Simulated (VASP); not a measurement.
# Gap of Cu2O (Cuprite), level by level, part 6 of 6

Aim: compute the gap of Cu2O (Cuprite) from the cheapest level upwards and hold each value against experiment. The start is a cell from a database of measured crystal structures.

VASP 6.6.1, plane waves and PAW; the level of theory is named at each step.

So far, least gap on mesh and path (eV): step 2 (bands, level LDA) 0.545; step 6 (bands, level TB-mBJ) 0.800; step 7 (bands, level BLYP) 0.668; step 8 (bands, level AM05) 0.515; step 10 (bands, level HSE06) 2.05.

The database entry behind the starting cell differs from later determinations by our own check (0.1 to 0.3 % short, probably kX units), so it need not match the best structure at ambient conditions.

## (12) Bands with r2SCAN-EpsX, ε∞ used 9.052

This step: r2SCAN-EpsX, exact-exchange share 1/9.052; plane waves and PAW (Cu, O) (VASP 6.6.1).

Here the share of exact exchange is set to the inverse of the computed dielectric constant, since screening weakens exchange.

Input file INCAR:

```
SYSTEM = Cu2O
PREC = Accurate
ENCUT = 520
EDIFF = 1E-06
NELM = 100
ISMEAR = 0
SIGMA = 0.02
LREAL = .FALSE.
ALGO = Normal
LHFCALC = .TRUE.
AEXX = 0.11
METAGGA = R2SCAN
LASPH = .TRUE.
NBANDS = 34
PRECFOCK = Fast
HFRCUT = -1
LORBIT = 11
LWAVE = .FALSE.
LCHARG = .FALSE.
KPAR = 2
```

Input file POSCAR:

```
Cu2O
1.0
    4.2600000000      0.0000000000      0.0000000000
    0.0000000000      4.2600000000      0.0000000000
    0.0000000000      0.0000000000      4.2600000000
Cu O
4 2
Direct
    0.2500000000      0.2500000000      0.2500000000
    0.2500000000      0.7500000000      0.7500000000
    0.7500000000      0.7500000000      0.2500000000
    0.7500000000      0.2500000000      0.7500000000
    0.0000000000      0.0000000000      0.0000000000
    0.5000000000      0.5000000000      0.5000000000
```

Input file KPOINTS:

```
Automatic mesh
0
Gamma
3 3 3
0 0 0
```

Input file KPOINTS_OPT:

```
Line mode
6
Line-mode
Reciprocal
  0.00000000   0.00000000   0.00000000 GAMMA
  0.00000000   0.50000000   0.00000000 X

  0.00000000   0.50000000   0.00000000 X
  0.50000000   0.50000000   0.00000000 M

  0.50000000   0.50000000   0.00000000 M
  0.00000000   0.00000000   0.00000000 GAMMA

  0.00000000   0.00000000   0.00000000 GAMMA
  0.50000000   0.50000000   0.50000000 R

  0.50000000   0.50000000   0.50000000 R
  0.00000000   0.50000000   0.00000000 X

  0.50000000   0.50000000   0.00000000 M
  0.50000000   0.50000000   0.50000000 R
```

The projector-augmented-wave data sets are Cu and O (PBE family, release 64).

Launch:

```console
$ mpirun -np 8 vasp_std
```

Numbers of over 12 decimals in the logs are rounded to 6 here.

Output:

```text
[banner, memory and clock lines left out]
running    8 mpi-ranks, on    1 nodes
[...]
[... a notice as in an earlier step ...]

 [... a notice as in an earlier step ...]

 LDA part: xc-table for (None), standard interpolation
 [... a notice as in an earlier step ...]

 found WAVECAR, reading the header
  number of bands has changed, file:    34 present:    36
  trying to continue reading WAVECAR, but it might fail
 POSCAR, INCAR and KPOINTS ok, starting setup
[...]
HFRCUT set to (new)   7.928079
 reading WAVECAR
 random initialization beyond band           34
 the WAVECAR file was read successfully
 initial charge from wavefunction
 entering main loop
       N       E                     dE             d eps       ncg     rms          rms(c)
DAV:   1    -0.580814810628E+02   -0.58081E+02   -0.25089E+00   368   0.277E+01    0.350E+00
DAV:   2    -0.578363790956E+02    0.24510E+00   -0.18097E+00   360   0.268E+01    0.877E-01
DAV:   3    -0.578558204952E+02   -0.19441E-01   -0.12778E-01   452   0.682E+00    0.341E-01
[...]
1 F= -.57858729E+02 E0= -.57858729E+02  d E =-.120335E-17
 Start KPOINTS_OPT (optional k-point list driver)
k-point batch [1-4\36]
       N       E                     dE             ncg
DAV:   1     0.236037593581E+04    0.11942E+04      288
DAV:   2     0.269225545708E+03   -0.20912E+04      292
DAV:   3    -0.907722252956E+02   -0.36000E+03      360
DAV:   4    -0.119173644076E+03   -0.28401E+02      404
DAV:   5    -0.119809904431E+03   -0.63626E+00      380
DAV:   6    -0.119818345812E+03   -0.84414E-02      408
DAV:   7    -0.119818593322E+03   -0.24751E-03      392
DAV:   8    -0.119818605955E+03   -0.12633E-04      352
DAV:   9    -0.119818606362E+03   -0.40698E-06      296
[...]
k-point batch [33-36\36]
       N       E                     dE             ncg
DAV:   1     0.230081039974E+04   -0.56220E+04      288
DAV:   2     0.237776861628E+03   -0.20630E+04      292
DAV:   3    -0.101606829434E+03   -0.33938E+03      360
DAV:   4    -0.127196724052E+03   -0.25590E+02      356
DAV:   5    -0.127660723312E+03   -0.46400E+00      324
DAV:   6    -0.127667591365E+03   -0.68681E-02      348
DAV:   7    -0.127667748625E+03   -0.15726E-03      392
DAV:   8    -0.127667753027E+03   -0.44020E-05      240
DAV:   9    -0.127667753291E+03   -0.26439E-06      192
```

Run time: 11 min. Hardware: 8 MPI ranks of Intel Xeon Platinum 8488C (Sapphire Rapids), shared host; peak memory 1.4 GiB; 82 min of CPU time.

OUTCAR, selected parts (step 12):

```text
 POSITION                                       TOTAL-FORCE (eV/Angst)
 -----------------------------------------------------------------------------------
      1.06500      1.06500      1.06500        -0.000000      0.000000     -0.000000
      1.06500      3.19500      3.19500         0.000000      0.000000      0.000000
      3.19500      3.19500      1.06500         0.000000     -0.000000     -0.000000
      3.19500      1.06500      3.19500        -0.000000      0.000000      0.000000
      0.00000      0.00000      0.00000        -0.000000      0.000000      0.000000
      2.13000      2.13000      2.13000         0.000000      0.000000      0.000000
 -----------------------------------------------------------------------------------
    total drift:                                0.000403     -0.000040      0.000245

  FREE ENERGIE OF THE ION-ELECTRON SYSTEM (eV)
  ---------------------------------------------------
  free  energy   TOTEN  =       -57.8587293756 eV

  energy  without entropy=      -57.8587293756  energy(sigma->0) =      -57.85872938

[... 2 parts as in an earlier step ...]

[... 1 further part left out ...]
[key lines of the parts left out:]
E-fermi :   4.1284
```

The k-mesh is coarse for unscreened exact exchange, which converges slowly with it. The share of exact exchange rests on that dielectric constant; a constant that is too large makes it too small.

The electronic bands at the labelled points (eV, zero at the valence-band top; v1 is the highest filled band, c1 the lowest empty one):

| point | v4 | v3 | v2 | v1 | c1 | c2 | c3 | c4 |
| --- | --- | --- | --- | --- | --- | --- | --- | --- |
| Γ | -1.95 | 0.00 | 0.00 | 0.00 | 1.74 | 2.36 | 2.36 | 9.68 |
| 0.40 of the way | -1.98 | -1.05 | -0.10 | -0.10 | 2.09 | 2.96 | 3.45 | 9.00 |
| X | -1.51 | -1.51 | -0.35 | -0.35 | 3.53 | 3.53 | 5.46 | 5.46 |
| 0.60 of the way | -1.56 | -1.56 | -0.57 | -0.57 | 3.41 | 3.41 | 5.18 | 5.18 |
| M | -1.53 | -1.53 | -0.68 | -0.68 | 3.13 | 3.13 | 5.21 | 5.21 |
| 0.60 of the way | -1.92 | -1.17 | -0.50 | -0.18 | 2.40 | 3.51 | 3.95 | 7.59 |
| Γ | -1.95 | 0.00 | 0.00 | 0.00 | 1.74 | 2.36 | 2.36 | 9.68 |
| 0.60 of the way | -1.55 | -0.94 | -0.94 | -0.60 | 3.44 | 4.38 | 4.38 | 5.60 |
| R | -0.92 | -0.67 | -0.67 | -0.67 | 3.63 | 3.63 | 3.63 | 6.40 |
| 0.60 of the way | -1.69 | -1.41 | -0.58 | -0.54 | 3.54 | 3.98 | 4.54 | 5.77 |
| X | -1.51 | -1.51 | -0.35 | -0.35 | 3.53 | 3.53 | 5.46 | 5.46 |
| jump to M | -1.53 | -1.53 | -0.68 | -0.68 | 3.13 | 3.13 | 5.21 | 5.21 |
| 0.40 of the way | -1.25 | -1.25 | -0.75 | -0.68 | 2.83 | 4.44 | 4.78 | 4.78 |
| R | -0.92 | -0.67 | -0.67 | -0.67 | 3.63 | 3.63 | 3.63 | 6.40 |

Of the projections kept (Cu, O), the largest for each band there; the rest of the weight can lie on other orbitals:

| point | v4 | v3 | v2 | v1 | c1 | c2 | c3 | c4 |
| --- | --- | --- | --- | --- | --- | --- | --- | --- |
| Γ | Cu 1.00 | Cu 0.86 | Cu 0.86 | Cu 0.86 | Cu 0.87 | Cu 1.00 | Cu 1.00 | Cu 0.65 |
| X | Cu 0.82 | Cu 0.82 | Cu 0.87 | Cu 0.87 | Cu 0.66 | Cu 0.66 | Cu 1.00 | Cu 1.00 |
| M | Cu 0.82 | Cu 0.82 | Cu 0.87 | Cu 0.87 | Cu 0.89 | Cu 0.89 | Cu 0.54 | Cu 0.54 |
| Γ | Cu 1.00 | Cu 0.86 | Cu 0.86 | Cu 0.86 | Cu 0.87 | Cu 1.00 | Cu 1.00 | Cu 0.65 |
| R | Cu 0.98 | Cu 0.92 | Cu 0.92 | Cu 0.92 | Cu 0.58 | Cu 0.58 | Cu 0.58 | Cu 0.66 |
| X | Cu 0.82 | Cu 0.82 | Cu 0.87 | Cu 0.87 | Cu 0.66 | Cu 0.66 | Cu 1.00 | Cu 1.00 |

The gap is 1.74 eV, direct at Γ. Against LDA that is +1.19 eV; this run took 18 times the core time, on fewer points of the path. The direct gap lies -0.43 eV from the measured 2.17 eV.

## (13) Bands with r2SCAN0

This step: r2SCAN0; plane waves and PAW (Cu, O) (VASP 6.6.1).

r2SCAN0 replaces a quarter of the r2SCAN exchange by unscreened exact exchange. A prediction first. If the gap is linear in the share of exact exchange, r2SCAN (0.77 eV at 0) and r2SCAN-EpsX (1.74 eV at 0.110) give a slope of 8.82 eV per unit share, so a share of 0.250 should give 2.97 eV.

Edit INCAR of step 12 so:

```diff
@@ -10,3 +10,3 @@
 LHFCALC = .TRUE.
-AEXX = 0.11
+AEXX = 0.25
 METAGGA = R2SCAN
```

POSCAR is that of step 12.

KPOINTS is that of step 12.

KPOINTS_OPT is that of step 12.

Launch:

```console
$ mpirun -np 8 vasp_std
```

Output:

```text
[... set-up lines as in an earlier step ...]
 entering main loop
       N       E                     dE             d eps       ncg     rms          rms(c)
DAV:   1    -0.579797303881E+02   -0.57980E+02   -0.42377E+00   384   0.442E+01    0.448E+00
DAV:   2    -0.575771567663E+02    0.40257E+00   -0.24719E+00   388   0.328E+01    0.902E-01
DAV:   3    -0.576544765741E+02   -0.77320E-01   -0.27141E-01   456   0.663E+00    0.803E-01
DAV:   4    -0.576480943864E+02    0.63822E-02   -0.52744E-02   384   0.526E+00    0.355E-01
[...]
DAV:   8    -0.576501729511E+02    0.13214E-04   -0.87729E-05   336   0.229E-01    0.453E-02
DAV:   9    -0.576501766961E+02   -0.37450E-05   -0.35963E-05   444   0.542E-02    0.294E-02
DAV:  10    -0.576501757193E+02    0.97679E-06   -0.34635E-06   276   0.402E-02
   1 F= -.57650176E+02 E0= -.57650176E+02  d E =-.249234E-34
 Start KPOINTS_OPT (optional k-point list driver)
k-point batch [1-4\36]
       N       E                     dE             ncg
DAV:   1     0.240518197296E+04    0.12390E+04      288
DAV:   2     0.808850994377E+02   -0.23243E+04      288
DAV:   3    -0.325801634537E+03   -0.40669E+03      348
DAV:   4    -0.361599368537E+03   -0.35798E+02      400
DAV:   5    -0.362729595183E+03   -0.11302E+01      420
DAV:   6    -0.362743191048E+03   -0.13596E-01      432
DAV:   7    -0.362743489830E+03   -0.29878E-03      424
DAV:   8    -0.362743501350E+03   -0.11521E-04      304
DAV:   9    -0.362743502027E+03   -0.67664E-06      280
[...]
k-point batch [33-36\36]
       N       E                     dE             ncg
DAV:   1     0.234821546944E+04   -0.55746E+04      288
DAV:   2     0.326061960385E+02   -0.23156E+04      300
DAV:   3    -0.341037868133E+03   -0.37364E+03      356
DAV:   4    -0.370503254042E+03   -0.29465E+02      388
DAV:   5    -0.371154794881E+03   -0.65154E+00      332
DAV:   6    -0.371162966226E+03   -0.81713E-02      364
DAV:   7    -0.371163137776E+03   -0.17155E-03      384
DAV:   8    -0.371163142800E+03   -0.50246E-05      272
DAV:   9    -0.371163143055E+03   -0.25426E-06      200
```

It took 9.5 min on 8 MPI ranks; peak memory 1.4 GiB.

From OUTCAR (step 13):

```text
 POSITION                                       TOTAL-FORCE (eV/Angst)
 -----------------------------------------------------------------------------------
      1.06500      1.06500      1.06500         0.000000     -0.000000      0.000000
      1.06500      3.19500      3.19500         0.000000     -0.000000      0.000000
      3.19500      3.19500      1.06500        -0.000000      0.000000      0.000000
      3.19500      1.06500      3.19500        -0.000000      0.000000     -0.000000
      0.00000      0.00000      0.00000        -0.000000      0.000000     -0.000000
      2.13000      2.13000      2.13000        -0.000000      0.000000     -0.000000
 -----------------------------------------------------------------------------------
    total drift:                                0.000465      0.000057      0.000279

  FREE ENERGIE OF THE ION-ELECTRON SYSTEM (eV)
  ---------------------------------------------------
  free  energy   TOTEN  =       -57.6501757193 eV

  energy  without entropy=      -57.6501757193  energy(sigma->0) =      -57.65017572

[... 2 parts as in an earlier step ...]

[... 1 further part left out ...]
[key lines of the parts left out:]
E-fermi :   3.3920
```

Electronic bands along the path, in eV, zero at the valence-band top; v1 is the highest filled band, c1 the lowest empty one:

| point | v4 | v3 | v2 | v1 | c1 | c2 | c3 | c4 |
| --- | --- | --- | --- | --- | --- | --- | --- | --- |
| Γ | -2.33 | 0.00 | 0.00 | 0.00 | 3.01 | 3.50 | 3.50 | 11.24 |
| 0.40 of the way | -2.35 | -1.04 | -0.09 | -0.09 | 3.38 | 4.11 | 4.59 | 10.33 |
| X | -1.79 | -1.79 | -0.32 | -0.32 | 4.85 | 4.85 | 6.68 | 6.68 |
| 0.60 of the way | -1.84 | -1.84 | -0.57 | -0.57 | 4.68 | 4.68 | 6.48 | 6.48 |
| M | -1.81 | -1.81 | -0.70 | -0.70 | 4.37 | 4.37 | 6.55 | 6.55 |
| 0.60 of the way | -2.21 | -1.23 | -0.50 | -0.18 | 3.69 | 4.67 | 5.12 | 8.91 |
| Γ | -2.33 | 0.00 | 0.00 | 0.00 | 3.01 | 3.50 | 3.50 | 11.24 |
| 0.60 of the way | -1.76 | -1.04 | -1.04 | -0.57 | 4.73 | 5.59 | 5.59 | 6.94 |
| R | -0.90 | -0.75 | -0.75 | -0.75 | 4.81 | 4.81 | 4.81 | 7.89 |
| 0.60 of the way | -1.95 | -1.63 | -0.60 | -0.50 | 4.82 | 5.30 | 5.72 | 7.11 |
| X | -1.79 | -1.79 | -0.32 | -0.32 | 4.85 | 4.85 | 6.68 | 6.68 |
| jump to M | -1.81 | -1.81 | -0.70 | -0.70 | 4.37 | 4.37 | 6.55 | 6.55 |
| 0.40 of the way | -1.43 | -1.43 | -0.74 | -0.73 | 4.02 | 5.76 | 6.05 | 6.05 |
| R | -0.90 | -0.75 | -0.75 | -0.75 | 4.81 | 4.81 | 4.81 | 7.89 |

Of the projections kept (Cu, O), the largest for each band there; the rest of the weight can lie on other orbitals:

| point | v4 | v3 | v2 | v1 | c1 | c2 | c3 | c4 |
| --- | --- | --- | --- | --- | --- | --- | --- | --- |
| Γ | Cu 1.00 | Cu 0.86 | Cu 0.86 | Cu 0.86 | Cu 0.86 | Cu 1.00 | Cu 1.00 | Cu 0.64 |
| X | Cu 0.79 | Cu 0.79 | Cu 0.87 | Cu 0.87 | Cu 0.66 | Cu 0.66 | Cu 1.00 | Cu 1.00 |
| M | Cu 0.79 | Cu 0.79 | Cu 0.87 | Cu 0.87 | Cu 0.89 | Cu 0.89 | Cu 0.54 | Cu 0.54 |
| Γ | Cu 1.00 | Cu 0.86 | Cu 0.86 | Cu 0.86 | Cu 0.86 | Cu 1.00 | Cu 1.00 | Cu 0.64 |
| R | Cu 0.98 | Cu 0.91 | Cu 0.91 | Cu 0.91 | Cu 0.59 | Cu 0.59 | Cu 0.59 | Cu 0.66 |
| X | Cu 0.79 | Cu 0.79 | Cu 0.87 | Cu 0.87 | Cu 0.66 | Cu 0.66 | Cu 1.00 | Cu 1.00 |

The gap is 3.01 eV, direct at Γ. Against LDA that is +2.47 eV; this run took 15 times the core time, on fewer points of the path. The direct gap lies +0.84 eV from the measured 2.17 eV. The straight line predicted 2.97 eV, which is -0.04 eV off.

## (14) The ladder as a table

This step: ladder of functionals on one cell; plane waves and PAW (VASP 6.6.1).

No new run; the numbers come from the runs before.

A gap of 0 means none; cost is the wall time of each run, as given at its step, times its ranks, without the set-up around it. Results by level, by row:

```
      level  gap (eV)  least direct gap (eV)  pressure (GPa)  cost (core minutes)
        LDA     0.545                  0.546           -6.79                 5.08
     PBEsol     0.504                  0.504           -2.07                 5.75
        PBE     0.539                  0.539            4.43                 5.33
     r2SCAN     0.766                  0.766            0.27                 14.9
     TB-mBJ       0.8                    0.8               -                 11.5
       BLYP     0.668                  0.669           10.05                 6.67
       AM05     0.515                  0.515           -1.56                 5.87
      HSE06     2.053                  2.053               -                  104
r2SCAN-EpsX     1.737                  1.737               -                 90.3
    r2SCAN0     3.014                  3.014               -                 75.7
```

## (15) Outcome

| Quantity | Value |
| --- | --- |
| gap, LDA | 0.545 eV |
| gap, PBEsol | 0.504 eV |
| gap, PBE | 0.539 eV |
| gap, r2SCAN | 0.766 eV |
| gap, TB-mBJ | 0.800 eV |
| gap, BLYP | 0.668 eV |
| gap, AM05 | 0.515 eV |
| gap, HSE06 | 2.05 eV |
| gap, r2SCAN-EpsX | 1.74 eV |
| gap, r2SCAN0 | 3.01 eV |

In words: For Cu2O (Cuprite) the functional decides between a gap of 0.504 eV (PBEsol) and 3.01 eV (r2SCAN0), while across these levels the cost spans a factor of 20. The cheapest level whose direct gap lies within 0.15 eV of experiment (a bound picked here) is HSE06, at 104 core minutes. HSE06 moves the gap by +1.51 eV from PBE, at about 19 times the core time, though on fewer points of the path. On r2SCAN the gap grows with the share of exact exchange: 0.77 eV at none, 1.74 eV at 0.11, 3.01 eV at 0.25. TB-mBJ lands -1.25 eV from HSE06 at 11 % of its cost. All levels use one geometry and one mesh, kept coarse to afford the hybrids, so no gap here is fully converged. Costs come from a shared host, and the hybrids use PRECFOCK = Fast. These are single-particle gaps of a static lattice, without excitons or temperature.

Computed beside measured:

| quantity | measured | PBEsol | PBE | r2SCAN | TB-mBJ | HSE06 | r2SCAN-EpsX | r2SCAN0 |
| --- | --- | --- | --- | --- | --- | --- | --- | --- |
| band gap (direct gap) (eV) | 2.17 | 0.50 (-1.67 eV) | 0.54 (-1.63 eV) | 0.77 (-1.40 eV) | 0.80 (-1.37 eV) | 2.05 (-0.12 eV) | 1.74 (-0.43 eV) | 3.01 (+0.84 eV) |

Measured values from arxiv:2103.03167 (2021).

**Verdict.** For the band gap, of the levels listed nearest comes HSE06 (-0.12 eV, good agreement) and farthest PBEsol (-1.67 eV, a clear miss). Zero-point and thermal motion shift the measured gap.

[Lines on the potential files, build, host, timing and source positions are cut from VASP's logs without a mark.]

[Logs are printed without paths, hosts, clocks, repeated set-up lines and the standing remarks that a program may print on its own settings, such as how far it seeks lower states.]

[Hosts, paths, dates, database ids (printed as entryN), source tags and the programs' standing remarks are cut or masked in the printed files.]

[A measured line is paired with the nearest computed mode of its activity, which favours agreement.]

[In band tables of VASP the shares of atoms and orbitals are scaled to a sum of 1 inside the atoms' spheres.]
